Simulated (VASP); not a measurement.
Set up this calculation in VASP 6.6.1, as the native input.

| Quantity | Value |
| --- | --- |
| Task | single point |
| Functional | PBE |
| Potentials or basis | VASP PAW PBE potentials, release 64 (Mg, Cr_pv, O) |
| Cutoff | 520 eV |
| k mesh | 5 × 5 × 4 |
| Occupations | fermi-dirac, width 0.02 eV |
| Spin | no spin polarisation |
| Dipole correction | no |
| Further INCAR settings | ALGO = Fast; EDIFF = 1e-06; NBANDS = 50 |

The structure of MgCrO4 lies in POSCAR:

```
MgCrO4
1.0
    2.7485000000     -4.1840000000      0.0000000000
    2.7485000000      4.1840000000      0.0000000000
    0.0000000000      0.0000000000      6.1470000000
Mg Cr O
2 2 8
Direct
    0.0000000000      0.0000000000      0.0000000000
    0.0000000000      0.0000000000      0.5000000000
    0.6399672645      0.3600327355      0.2500000000
    0.3600327355      0.6399672645      0.7500000000
    0.7517625696      0.2482374304      0.0359101034
    0.2482374304      0.7517625696      0.5359101034
    0.2482374304      0.7517625696      0.9640898966
    0.7517625696      0.2482374304      0.4640898966
    0.2729870133      0.2246347077      0.2500000000
    0.7270129867      0.7753652923      0.7500000000
    0.2246347077      0.2729870133      0.7500000000
    0.7753652923      0.7270129867      0.2500000000
```

The input as run:

INCAR

```
SYSTEM = MgCrO4
  PREC = Accurate
  ENCUT = 520
  EDIFF = 1E-6
  ISMEAR = -1
  SIGMA = 0.02
  LREAL = .False.
  LASPH = .True.
  NELM = 60
  ALGO = Fast
  ISIF = 2
  LWAVE = .False.
  LCHARG = .False.
  GGA = PE
  NBANDS = 50
```

KPOINTS

```
regular mesh
0
Gamma
  5 5 4
  0 0 0
```

Potentials or basis: VASP PAW PBE potentials, release 64 (Mg, Cr_pv, O).

The run is started by

```bash
$ cat potpaw_PBE.64/Mg/POTCAR potpaw_PBE.64/Cr_pv/POTCAR potpaw_PBE.64/O/POTCAR > POTCAR
$ mpirun -np 1 vasp_std > vasp.out
```

Results of the run:

The pressure is 5.3 GPa, the largest force is 0.238 eV/Å and the band gap on the k mesh is 2.37 eV, indirect (least direct gap 2.38 eV).

Caveat: an odd mesh through Γ misses points on the zone boundary, where band edges often lie.

Wall time 3.3 min on 1 thread of AMD EPYC 9R45 96-Core Processor (Zen 5), with other jobs on the host, peak memory 0.32 GiB.
